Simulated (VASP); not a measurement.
# ZrO2 from a squeezed to a stretched cell, part 2 of 2

Aim: follow ZrO2 from a squeezed to a stretched cell. The starting structure is a measured crystal structure from the Crystallography Open Database. All runs use LDA. The equilibrium cell comes from relaxations that aren't shown. At each volume, shape and positions are relaxed as far as symmetry leaves them free.

VASP 6.6.1.

Results so far: the equilibrium volume 0.0 GPa; 0.96 of the equilibrium volume 12.0 GPa; 1.04 of the equilibrium volume -9.8 GPa; 0.92 of the equilibrium volume 26.9 GPa; 0.98 of the equilibrium volume 5.7 GPa.

### 7. Relaxation at 1.02 of the equilibrium volume

Level of this step: LDA; plane waves and PAW (Zr_sv, O) (VASP).

Input file INCAR:

```
SYSTEM = ZrO2
PREC = Accurate
ENCUT = 560
EDIFF = 1E-07
NELM = 100
ISMEAR = 0
SIGMA = 0.03
LREAL = .FALSE.
ALGO = Normal
GGA = CA
NBANDS = 18
LASPH = .TRUE.
LORBIT = 11
LWAVE = .FALSE.
LCHARG = .FALSE.
KPAR = 4
IBRION = 2
NSW = 50
ISIF = 4
EDIFFG = -0.003
```

Input file POSCAR:

```
ZrO2
1.0
    0.0000000000      2.5321235701      2.5321235701
    2.5321235701      0.0000000000      2.5321235701
    2.5321235701      2.5321235701      0.0000000000
Zr O
1 2
Direct
    0.0000000000      0.0000000000      0.0000000000
    0.2500000000      0.2500000000      0.2500000000
    0.7500000000      0.7500000000      0.7500000000
```

Input file KPOINTS:

```
Automatic mesh
0
Gamma
8 8 8
0 0 0
```

Potentials, in the order of the species: Zr_sv and O (LDA family, release 64).

The run is started by

```
$ mpirun -np 4 vasp_std
```

Output:

```text
[... set-up lines as in an earlier step ...]
 entering main loop
       N       E                     dE             d eps       ncg     rms          rms(c)
DAV:   1     0.194163613551E+03    0.19416E+03   -0.15207E+04  1044   0.146E+03
DAV:   2    -0.278003783521E+02   -0.22196E+03   -0.21530E+03  1290   0.368E+02
DAV:   3    -0.372210724449E+02   -0.94207E+01   -0.93785E+01  1358   0.752E+01
DAV:   4    -0.375228446289E+02   -0.30177E+00   -0.30156E+00  1472   0.105E+01
[...]
DAV:  12    -0.313598474210E+02    0.30720E-04   -0.13702E-04  1114   0.104E-01    0.117E-02
DAV:  13    -0.313598468361E+02    0.58489E-06   -0.33040E-06  1310   0.171E-02    0.343E-03
DAV:  14    -0.313598467838E+02    0.52300E-07   -0.32499E-07  1114   0.448E-03
   1 F= -.31359847E+02 E0= -.31359847E+02  d E =-.313598E+02
[...]
reached required accuracy - stopping structural energy minimisation
```

It took 3.4 s on 4 MPI ranks of Intel Xeon 6975P-C (Granite Rapids), shared host; peak memory 0.55 GiB; 11 s of CPU time.

From OUTCAR (step 7):

```text
  Total       -1.0447901     -1.0447901     -1.0447901     -0.0000000      0.0000000      0.0000000
  in kB      -51.5531177    -51.5531177    -51.5531177     -0.0000000      0.0000000      0.0000000
  external PRESSURE =     -51.5531177 kB  Pullay stress =       0.0000000 kB

 POSITION                                       TOTAL-FORCE (eV/Angst)
 -----------------------------------------------------------------------------------
      0.00000      0.00000      0.00000        -0.000000      0.000000      0.000000
      1.26606      1.26606      1.26606        -0.000000     -0.000000     -0.000000
      3.79819      3.79819      3.79819         0.000000      0.000000      0.000000
 -----------------------------------------------------------------------------------
    total drift:                                0.000000      0.000000      0.000000

  FREE ENERGIE OF THE ION-ELECTRON SYSTEM (eV)
  ---------------------------------------------------
  free  energy   TOTEN  =       -31.3598467838 eV

  energy  without entropy=      -31.3598467838  energy(sigma->0) =      -31.35984678

[... 2 parts as in an earlier step ...]

[... 2 further parts left out ...]
[key lines of the parts left out:]
E-fermi :   7.3161
```

1.02 of the equilibrium volume: 10.823 Å³ an atom and a pressure of -5.16 GPa, and 3.271 eV of gap on the mesh. Further runs on this cell, not shown, give the modes T2g 563.3, T1u 243.2 cm⁻¹.

### 8. Relaxation at 0.9 of the equilibrium volume

INCAR is that of step 7.

Input file POSCAR:

```
ZrO2
1.0
    0.0000000000      2.4286541563      2.4286541563
    2.4286541563      0.0000000000      2.4286541563
    2.4286541563      2.4286541563      0.0000000000
Zr O
1 2
Direct
    0.0000000000      0.0000000000      0.0000000000
    0.2500000000      0.2500000000      0.2500000000
    0.7500000000      0.7500000000      0.7500000000
```

KPOINTS is that of step 7.

The run is started by

```
$ mpirun -np 4 vasp_std
```

Output:

```text
[... set-up lines as in an earlier step ...]
 entering main loop
       N       E                     dE             d eps       ncg     rms          rms(c)
DAV:   1     0.200731714027E+03    0.20073E+03   -0.15397E+04  1044   0.148E+03
DAV:   2    -0.268333093808E+02   -0.22757E+03   -0.22114E+03  1240   0.383E+02
DAV:   3    -0.366081243128E+02   -0.97748E+01   -0.97270E+01  1334   0.777E+01
DAV:   4    -0.370104755978E+02   -0.40235E+00   -0.40212E+00  1466   0.119E+01
[...]
DAV:  12    -0.310385057782E+02   -0.34419E-06   -0.37358E-05  1428   0.524E-02    0.428E-02
DAV:  13    -0.310385047212E+02    0.10570E-05   -0.19233E-06  1100   0.156E-02    0.832E-03
DAV:  14    -0.310385046425E+02    0.78666E-07   -0.29108E-07   998   0.547E-03
   1 F= -.31038505E+02 E0= -.31038505E+02  d E =-.310385E+02
[...]
reached required accuracy - stopping structural energy minimisation
```

Wall time 3.4 s (4 MPI ranks); peak memory 0.55 GiB; 11 s of CPU time.

Parts of OUTCAR (step 8):

```text
  Total        6.3525285      6.3525285      6.3525285     -0.0000000      0.0000000     -0.0000000
  in kB      355.2468098    355.2468098    355.2468098     -0.0000000      0.0000000     -0.0000000
  external PRESSURE =     355.2468098 kB  Pullay stress =       0.0000000 kB

 POSITION                                       TOTAL-FORCE (eV/Angst)
 -----------------------------------------------------------------------------------
      0.00000      0.00000      0.00000         0.000000     -0.000000      0.000000
      1.21433      1.21433      1.21433         0.000000      0.000000     -0.000000
      3.64298      3.64298      3.64298        -0.000000     -0.000000     -0.000000
 -----------------------------------------------------------------------------------
    total drift:                                0.000000      0.000000      0.000000

  FREE ENERGIE OF THE ION-ELECTRON SYSTEM (eV)
  ---------------------------------------------------
  free  energy   TOTEN  =       -31.0385046425 eV

  energy  without entropy=      -31.0385046425  energy(sigma->0) =      -31.03850464

[... 2 parts as in an earlier step ...]

[... 2 further parts left out ...]
[key lines of the parts left out:]
E-fermi :   8.8597
```

0.9 of the equilibrium volume: 9.550 Å³ an atom and a pressure of 35.52 GPa, and 3.583 eV of gap on the mesh. Further runs on this cell, not shown, give the modes T2g 679.1, T1u 379.7 cm⁻¹.

### 9. Relaxation at 1.06 of the equilibrium volume

INCAR is that of step 8.

Input file POSCAR:

```
ZrO2
1.0
    0.0000000000      2.5647997363      2.5647997363
    2.5647997363      0.0000000000      2.5647997363
    2.5647997363      2.5647997363      0.0000000000
Zr O
1 2
Direct
    0.0000000000      0.0000000000      0.0000000000
    0.2500000000      0.2500000000      0.2500000000
    0.7500000000      0.7500000000      0.7500000000
```

KPOINTS is that of step 8.

The run is started by

```
$ mpirun -np 4 vasp_std
```

Output:

```text
[... set-up lines as in an earlier step ...]
 entering main loop
       N       E                     dE             d eps       ncg     rms          rms(c)
DAV:   1     0.186870065798E+03    0.18687E+03   -0.14834E+04  1044   0.144E+03
DAV:   2    -0.281662804999E+02   -0.21504E+03   -0.20978E+03  1298   0.360E+02
DAV:   3    -0.371762896595E+02   -0.90100E+01   -0.89739E+01  1338   0.722E+01
DAV:   4    -0.375329777291E+02   -0.35669E+00   -0.35641E+00  1464   0.112E+01
[...]
DAV:  12    -0.312855569930E+02    0.23938E-04   -0.14245E-04  1092   0.102E-01    0.193E-02
DAV:  13    -0.312855548701E+02    0.21229E-05   -0.74582E-06  1268   0.237E-02    0.256E-03
DAV:  14    -0.312855548706E+02   -0.45702E-09   -0.37065E-07  1142   0.567E-03
   1 F= -.31285555E+02 E0= -.31285555E+02  d E =-.312856E+02
[...]
reached required accuracy - stopping structural energy minimisation
```

The job ended after 3.4 s (4 MPI ranks; peak memory 0.56 GiB).

From OUTCAR (step 9):

```text
  Total       -2.9376493     -2.9376493     -2.9376493     -0.0000000      0.0000000      0.0000000
  in kB     -139.4826375   -139.4826375   -139.4826375     -0.0000000      0.0000000      0.0000000
  external PRESSURE =    -139.4826375 kB  Pullay stress =       0.0000000 kB

 POSITION                                       TOTAL-FORCE (eV/Angst)
 -----------------------------------------------------------------------------------
      0.00000      0.00000      0.00000        -0.000000      0.000000      0.000000
      1.28240      1.28240      1.28240        -0.000000     -0.000000     -0.000000
      3.84720      3.84720      3.84720         0.000000      0.000000      0.000000
 -----------------------------------------------------------------------------------
    total drift:                                0.000000      0.000000      0.000000

  FREE ENERGIE OF THE ION-ELECTRON SYSTEM (eV)
  ---------------------------------------------------
  free  energy   TOTEN  =       -31.2855548706 eV

  energy  without entropy=      -31.2855548706  energy(sigma->0) =      -31.28555487

[... 2 parts as in an earlier step ...]

[... 2 further parts left out ...]
[key lines of the parts left out:]
E-fermi :   6.9137
```

1.06 of the equilibrium volume: 11.248 Å³ an atom and a pressure of -13.95 GPa, and 3.169 eV of gap on the mesh. Further runs on this cell, not shown, give the modes T2g 530.8, T1u 196.9 cm⁻¹.

### 10. All runs side by side

| run | volume (Å³/atom) | pressure (GPa) | gap on the mesh (eV) | T2g | T1u | core minutes |
| --- | --- | --- | --- | --- | --- | --- |
| 0.9 of the equilibrium volume | 9.55 | 35.52 | 3.583 | 679.1 | 379.7 | 0.227 |
| 0.92 of the equilibrium volume | 9.762 | 26.85 | 3.531 | 658.0 | 356.6 | 0.2 |
| 0.96 of the equilibrium volume | 10.187 | 12.01 | 3.426 | 618.3 | 311.3 | 0.213 |
| 0.98 of the equilibrium volume | 10.399 | 5.68 | 3.374 | 598.9 | 288.4 | 0.2 |
| the equilibrium volume | 10.611 | -0.02 | 3.322 | 580.6 | 265.8 | 0.227 |
| 1.02 of the equilibrium volume | 10.823 | -5.16 | 3.271 | 563.3 | 243.2 | 0.227 |
| 1.04 of the equilibrium volume | 11.036 | -9.79 | 3.219 | 546.8 | 220.4 | 0.213 |
| 1.06 of the equilibrium volume | 11.248 | -13.95 | 3.169 | 530.8 | 196.9 | 0.227 |

Modes are in cm⁻¹ and matched by symmetry and order, imaginary ones as negative numbers. A number in brackets counts the listed modes of one symmetry from the lowest. The symmetry labels come from an automatic analysis and can be wrong where levels nearly coincide. Core minutes are wall time times ranks of the run shown, on a shared host.

### 11. Results

```json
{
  "pressure at 0.9 of the equilibrium volume": "35.52 GPa",
  "pressure at 0.92 of the equilibrium volume": "26.85 GPa",
  "pressure at 0.96 of the equilibrium volume": "12.01 GPa",
  "pressure at 0.98 of the equilibrium volume": "5.68 GPa",
  "pressure at the equilibrium volume": "-0.02 GPa",
  "pressure at 1.02 of the equilibrium volume": "-5.16 GPa",
  "pressure at 1.04 of the equilibrium volume": "-9.79 GPa",
  "pressure at 1.06 of the equilibrium volume": "-13.95 GPa"
}
```

Between 0.9 of the equilibrium volume and 1.06 of the equilibrium volume the pressure on ZrO2 goes from 35.5 to -13.9 GPa. Over this range the gap on the mesh falls or stays level: 3.58, 3.53, 3.43, 3.37, 3.32, 3.27, 3.22, 3.17 eV. Semilocal functionals give gaps that are too small, spin-orbit coupling is left out, and the mesh may miss the true band edges, by more at some strains than at others. Where bands change their order, the gap's trend can turn. The T2g mode goes from 679 to 531 cm⁻¹, a mean mode Grüneisen parameter of 1.5. The T1u mode goes from 380 to 197 cm⁻¹, a mean mode Grüneisen parameter of 4.0. The frequencies are harmonic, and the splitting of polar modes by their long-range field is left out. Further runs on this material are not shown.

[Lines on the potential files, build, host, timing and source positions are cut from VASP's logs without a mark.]

[Logs are printed without paths, hosts, clocks, repeated set-up lines and the standing remarks that a program may print on its own settings, such as how far it seeks lower states.]

[Hosts, paths, dates, database ids (printed as entryN), source tags and the programs' standing remarks are cut or masked in the printed files.]
